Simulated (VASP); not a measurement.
# ThPb3 (Pm-3m) in VASP: electric field gradients with PBE

Aim: the electric field gradients of ThPb3 with PBE.

Everything below comes from runs of VASP 6.6.1. Logs are shortened: lines on timing, memory, paths and dates and some standing lists are left out, and cuts for length are marked.

## (1) The crystal as given

Symmetry: Pm-3m, No. 221, cubic system. Conventional cell: a = 4.855 Å, b = 4.855 Å, c = 4.855 Å, α = 90.00°, β = 90.00°, γ = 90.00°. Th (site symmetry m-3m) is surrounded by 12 Pb at 3.43 Å. Pb (site symmetry 4/mmm) has 4 Th at 3.43 Å and 8 Pb at 3.43 Å as nearest neighbours.

## (2) Electric field gradients, PBE

INCAR

```
ALGO = Fast
EDIFF = 1E-8
ENCUT = 520
GGA = PE
ISIF = 2
ISMEAR = -1
LASPH = True
LCHARG = False
LEFG = True
LREAL = False
LWAVE = False
NBANDS = 35
NELM = 100
PREC = Accurate
SIGMA = 0.08
```

KPOINTS

```
k-points
0
Gamma
  9 9 9
```

POSCAR

```
ThPb3
1.0
    4.8550000000      0.0000000000      0.0000000000
    0.0000000000      4.8550000000      0.0000000000
    0.0000000000      0.0000000000      4.8550000000
Th Pb
1 3
Direct
    0.0000000000      0.0000000000      0.0000000000
    0.0000000000      0.5000000000      0.5000000000
    0.5000000000      0.0000000000      0.5000000000
    0.5000000000      0.5000000000      0.0000000000
```

Potentials or basis: VASP PAW PBE potentials, release 64 (Th, Pb_d).

On the command line:

```sh
$ cat potpaw_PBE.64/Th/POTCAR potpaw_PBE.64/Pb_d/POTCAR > POTCAR
$ mpirun -np 1 vasp_std > vasp.out
```

OUTCAR:

```text
EDIFF = 1E-8
   ENCUT = 520
   GGA = PE
   ISIF = 2
   ISMEAR = -1
   LASPH = True
   LREAL = False
   NELM = 100
   PREC = Accurate

 ion  position               nearest neighbor table
   1  0.000  0.000  0.000-   2 3.43   3 3.43   4 3.43   2 3.43   3 3.43   2 3.43   4 3.43   2 3.43
                             3 3.43   4 3.43   3 3.43   4 3.43
   2  0.000  0.500  0.500-   1 3.43   3 3.43   4 3.43   1 3.43   4 3.43   1 3.43   3 3.43   1 3.43
                             3 3.43   4 3.43   4 3.43   3 3.43
   3  0.500  0.000  0.500-   1 3.43   2 3.43   4 3.43   1 3.43   4 3.43   2 3.43   4 3.43   4 3.43
                             1 3.43   2 3.43   1 3.43   2 3.43
   4  0.500  0.500  0.000-   1 3.43   2 3.43   3 3.43   2 3.43   3 3.43   1 3.43   3 3.43   3 3.43
                             1 3.43   2 3.43   2 3.43   1 3.43

  LATTYP: Found a simple cubic cell.
 ALAT       =     4.8550000000

  Lattice vectors:

 A1 = (   4.8550000000,   0.0000000000,   0.0000000000)
 A2 = (   0.0000000000,   4.8550000000,   0.0000000000)
 A3 = (   0.0000000000,   0.0000000000,   4.8550000000)

Analysis of symmetry for initial positions (statically):
=====================================================================
 Subroutine PRICEL returns:
 Original cell was already a primitive cell.

 Routine SETGRP: Setting up the symmetry group for a
 simple cubic supercell.

 Subroutine GETGRP returns: Found 48 space group operations
 (whereof 48 operations were pure point group operations)
 out of a pool of 48 trial point group operations.

The static configuration has the point symmetry O_h .

Analysis of symmetry for dynamics (positions and initial velocities):
=====================================================================
 Subroutine PRICEL returns:
 Original cell was already a primitive cell.

 Routine SETGRP: Setting up the symmetry group for a
 simple cubic supercell.

 Subroutine GETGRP returns: Found 48 space group operations
 (whereof 48 operations were pure point group operations)
 out of a pool of 48 trial point group operations.

The dynamic configuration has the point symmetry O_h .

 Subroutine INISYM returns: Found 48 space group operations
 (whereof 48 operations are pure point group operations),
 and found     1 'primitive' translations

----------------------------------------------------------------------------------------

                                     Primitive cell

  volume of cell :     114.4373

  direct lattice vectors                    reciprocal lattice vectors
     4.855000000  0.000000000  0.000000000     0.205973223  0.000000000  0.000000000
     0.000000000  4.855000000  0.000000000     0.000000000  0.205973223  0.000000000
     0.000000000  0.000000000  4.855000000     0.000000000  0.000000000  0.205973223

  length of vectors
     4.855000000  4.855000000  4.855000000     0.205973223  0.205973223  0.205973223

  position of ions in fractional coordinates (direct lattice)
     0.000000000  0.000000000  0.000000000
     0.000000000  0.500000000  0.500000000
     0.500000000  0.000000000  0.500000000
     0.500000000  0.500000000  0.000000000

  ion indices of the primitive-cell ions
   primitive index   ion index
                 1           1
                 2           2
                 3           3
                 4           4

----------------------------------------------------------------------------------------

 KPOINTS: k-points

Automatic generation of k-mesh.
 Grid dimensions read from file:
 generate k-points for:    9    9    9

 Generating k-lattice:

  Cartesian coordinates                     Fractional coordinates (reciprocal lattice)
     0.022885914  0.000000000  0.000000000     0.111111111  0.000000000  0.000000000
     0.000000000  0.022885914  0.000000000     0.000000000  0.111111111  0.000000000
     0.000000000  0.000000000  0.022885914     0.000000000  0.000000000  0.111111111

  Length of vectors
     0.022885914  0.022885914  0.022885914

  Shift w.r.t. Gamma in fractional coordinates (k-lattice)
     0.000000000  0.000000000  0.000000000

 Subroutine IBZKPT returns following result:
 ===========================================

 Found     35 irreducible k-points:

 Following reciprocal coordinates:
            Coordinates               Weight
  0.000000  0.000000  0.000000      1.000000
  0.111111  0.000000  0.000000      6.000000
  0.222222  0.000000  0.000000      6.000000
  0.333333  0.000000  0.000000      6.000000
  0.444444  0.000000  0.000000      6.000000
  0.111111  0.111111  0.000000     12.000000
[... 16 lines left out ...]
  0.333333  0.333333  0.111111     24.000000
  0.444444  0.333333  0.111111     48.000000
 [... further k-points ...]
   k-points           NKPTS =     35   k-points in BZ     NKDIM =     35   number of bands    NBANDS=     35
   number of dos      NEDOS =    301   number of ions     NIONS =      4
   total plane-waves  NPLWV =  46656
   dimension x,y,z NGX =    36 NGY =   36 NGZ =   36
   dimension x,y,z NGXF=    72 NGYF=   72 NGZF=   72
   ions per type =               1   3
   NGX,Y,Z   is equivalent  to a cutoff of  12.33, 12.33, 12.33 a.u.
   NGXF,Y,Z  is equivalent  to a cutoff of  24.65, 24.65, 24.65 a.u.
 SYSTEM =  unknown system
   PREC   = accura    normal or accurate (medium, high low for compatibility)
   ISTART =      0    job   : 0-new  1-cont  2-samecut
   ICHARG =      2    charge: 1-file 2-atom 10-const
   ISPIN  =      1    spin polarized calculation?
   LNONCOLLINEAR =      F non collinear calculations
   LSORBIT =      F    spin-orbit coupling
   LASPH  =      T    aspherical Exc in radial PAW
   ENCUT  =  520.0 eV  38.22 Ry    6.18 a.u.   9.03  9.03  9.03*2*pi/ulx,y,z
   NELM   =    100;   NELMIN=  2; NELMDL= -5     # of ELM steps
   EDIFF  = 0.1E-07   stopping-criterion for ELM
   LREAL  =      F    real-space projection
   EDIFFG = 0.1E-06   stopping-criterion for IOM
   NSW    =      0    number of steps for IOM
   IBRION =     -1    ionic relax: 0-MD 1-quasi-New 2-CG
   NFREE  =      0    steps in history (QN), initial steepest desc. (CG)
   ISIF   =      2    stress and relaxation
   ISYM   =      2    0-nonsym 1-usesym 2-fastsym
   POTIM  = 0.5000    time-step for ionic-motion
   TEBEG  =    0.0;   TEEND  =   0.0 temperature during run
   PSTRESS=    0.0 pullay stress
   NELECT =      54.0000    total number of electrons
   NUPDOWN=      -1.0000    fix difference up-down
   EMIN   =  10.00;   EMAX   =-10.00  energy-range for DOS
   EFERMI =   0.00;   METHOD = LEGACY
   ISMEAR =    -1;   SIGMA  =   0.08  broadening in eV -4-tet -1-fermi 0-gaus
   EFERMI_NEDOS =   21; number of points for ismear=-14 and -15
   IALGO  =     68    algorithm
   IMIX   =      4    mixing-type and parameters
     AMIX     =   0.40;   BMIX     =  1.00
     AMIX_MAG =   1.60;   BMIX_MAG =  1.00
  volume/ion in A,a.u.               =      28.61       193.07
  Fermi-wavevector in a.u.,A,eV,Ry     =   1.274530  2.408513 22.101680  1.624428
  Thomas-Fermi vector in A             =   2.407293
   LORBIT       =      0    0 simple, 1 ext, 2 COOP (PROOUT), +10 PAW based schemes
   GGA     = PE    functional components
   LHFCALC =     F    Hartree Fock is set to
   AEXX    =    0.0000 exact exchange contribution
   IVDW    =     0    specifies the selected vdW correction
   LEPSILON=     F    determine dielectric tensor
   LRPA    =     F    only Hartree local field effects (RPA)
 non-spin polarized calculation
 RMM-DIIS sequential band-by-band and
  energy-cutoff  :      520.00
  volume of cell :      114.44
 maximum number of plane-waves:      3098
   NGX = 19   NGY = 19   NGZ = 19

 number of electron      54.0000033 magnetization

 Free energy of the ion-electron system (eV)
  ---------------------------------------------------
  ext. energy  EPLUGINS =         0.00000000
  ---------------------------------------------------
  free energy    TOTEN  =       -19.03018199 eV

  energy without entropy =      -18.95770170  energy(sigma->0) =      -18.99394184

 E-fermi :   8.3808     XC(G=0): -10.7393

 val. band max:        8.3593854995   @ k =   0.4444   0.4444   0.0000
 cond. band min:       8.3904997331   @ k =   0.4444   0.3333   0.1111
 fundamental gap:      0.0311142336
 Fermi energy:         8.3807646392

 k-point     1 :       0.0000    0.0000    0.0000
  band No.  band energies     occupation
      1     -31.8265      2.00000
      2      -9.7668      2.00000
      3      -9.7668      2.00000
      4      -9.7668      2.00000
      5      -8.7338      2.00000
      6      -8.7338      2.00000
[... 27 lines left out ...]
     34      10.0090      0.00000
     35      10.2978      0.00000

 k-point     2 :       0.1111    0.0000    0.0000
  band No.  band energies     occupation
      1     -31.8263      2.00000
      2      -9.7976      2.00000
      3      -9.7813      2.00000
      4      -9.7813      2.00000
      5      -8.7312      2.00000
      6      -8.7160      2.00000
[... 27 lines left out ...]
     34      10.0052      0.00000
     35      10.5999      0.00000

 k-point     3 :       0.2222    0.0000    0.0000
  band No.  band energies     occupation
      1     -31.8258      2.00000
      2      -9.8711      2.00000
      3      -9.8159      2.00000
      4      -9.8159      2.00000
      5      -8.7244      2.00000
      6      -8.6719      2.00000
[... 27 lines left out ...]
     34      10.2533      0.00000
     35      11.8044      0.00000
[... 723 lines left out ...]
 k-point    23 :       0.3333    0.3333    0.1111
  band No.  band energies     occupation
      1     -31.8242      2.00000
      2      -9.9673      2.00000
      3      -9.8977      2.00000
      4      -9.8903      2.00000
      5      -8.6472      2.00000
      6      -8.6150      2.00000
[... 27 lines left out ...]
     34      10.3952      0.00000
     35      10.5238      0.00000

 k-point    24 :       0.4444    0.3333    0.1111
  band No.  band energies     occupation
      1     -31.8239      2.00000
      2      -9.9557      2.00000
      3      -9.9280      2.00000
      4      -9.8977      2.00000
      5      -8.6268      2.00000
      6      -8.5996      2.00000
[... 27 lines left out ...]
     34      10.2387      0.00000
     35      10.5357      0.00000

 [... further k-points ...]
[... 5 lines left out ...]
  --------------------------------------------------------------------------------------
  -------------------------------------------------------------------------------------
  Total        1.9161724      1.9161724      1.9161724      0.0000000      0.0000000      0.0000000
  in kB       26.8273308     26.8273308     26.8273308      0.0000000      0.0000000      0.0000000
  external PRESSURE =      26.8273308 kB  Pullay stress =       0.0000000 kB

 VOLUME and BASIS-vectors are now :
 -----------------------------------------------------------------------------
  energy-cutoff  :      520.00
  volume of cell :      114.44
      direct lattice vectors                 reciprocal lattice vectors
     4.855000000  0.000000000  0.000000000     0.205973223  0.000000000  0.000000000
     0.000000000  4.855000000  0.000000000     0.000000000  0.205973223  0.000000000
     0.000000000  0.000000000  4.855000000     0.000000000  0.000000000  0.205973223

 POSITION                                       TOTAL-FORCE (eV/Angst)
 -----------------------------------------------------------------------------------
      0.00000      0.00000      0.00000         0.000000      0.000000      0.000000
      0.00000      2.42750      2.42750         0.000000      0.000000      0.000000
      2.42750      0.00000      2.42750         0.000000      0.000000      0.000000
      2.42750      2.42750      0.00000         0.000000      0.000000      0.000000
 -----------------------------------------------------------------------------------
    total drift:                                0.000000      0.000000      0.000000

  FREE ENERGIE OF THE ION-ELECTRON SYSTEM (eV)
  ---------------------------------------------------
  free  energy   TOTEN  =       -19.0301819866 eV

  energy  without entropy=      -18.9577017027  energy(sigma->0) =      -18.99394184

 Electric field gradients (V/A^2)
---------------------------------------------------------------------
 ion       V_xx      V_yy      V_zz      V_xy      V_xz      V_yz
---------------------------------------------------------------------
   1       0.000    -0.000    -0.000    -0.000     0.000     0.000
   2     432.004  -216.002  -216.002    -0.000    -0.000     0.000
   3    -216.002   432.004  -216.002     0.000    -0.000     0.000
   4    -216.002  -216.002   432.004     0.000    -0.000     0.000
---------------------------------------------------------------------

 Electric field gradients after diagonalization (V/A^2)
 (convention: |V_zz| > |V_xx| > |V_yy|)
----------------------------------------------------------------------
 ion       V_xx      V_yy      V_zz     asymmetry (V_yy - V_xx)/ V_zz
----------------------------------------------------------------------
   1      -0.000    -0.000     0.000       0.238
   2    -216.002  -216.002   432.004       0.000
   3    -216.002  -216.002   432.004       0.000
   4    -216.002  -216.002   432.004       0.000
----------------------------------------------------------------------

           NMR quadrupolar parameters

 Cq : quadrupolar parameter    Cq=e*Q*V_zz/h
 eta: asymmetry parameters     (V_yy - V_xx)/ V_zz
 Q  : nuclear electric quadrupole moment in mb (millibarn)
----------------------------------------------------------------------
 ion       Cq(MHz)       eta       Q (mb)
----------------------------------------------------------------------
   1       0.000       0.238       1.000
   2       1.045       0.000       1.000
   3       1.045       0.000       1.000
   4       1.045       0.000       1.000
----------------------------------------------------------------------
```

It took 4.8 min on 1 thread of Intel Xeon Platinum 8488C (Sapphire Rapids), shared host; peak memory 0.3 GiB.

What came out:

- Free energy: -19.0302 eV
- Pressure: 2.7 GPa
- Band gap on the k mesh: none (metal or under the smearing width)

Levels at points of the mesh, in eV from the Fermi level:
| k point | band 25 | band 26 | band 27 | band 28 | band 29 | band 30 |
| --- | --- | --- | --- | --- | --- | --- |
| (0.00, 0.00, 0.00) | -2.59 | 0.23 | 0.23 | 0.23 | 1.25 | 1.25 |

Electric field gradients, principal values (V/Å²):
| atom | Vxx | Vyy | Vzz |
| --- | --- | --- | --- |
| 1 Th | 0.000 | 0.000 | 0.000 |
| 2 Pb | -216.002 | -216.002 | 432.004 |
| 3 Pb | -216.002 | -216.002 | 432.004 |
| 4 Pb | -216.002 | -216.002 | 432.004 |

Caveat: spin-orbit coupling is left out, which moves the levels of the heavy elements.
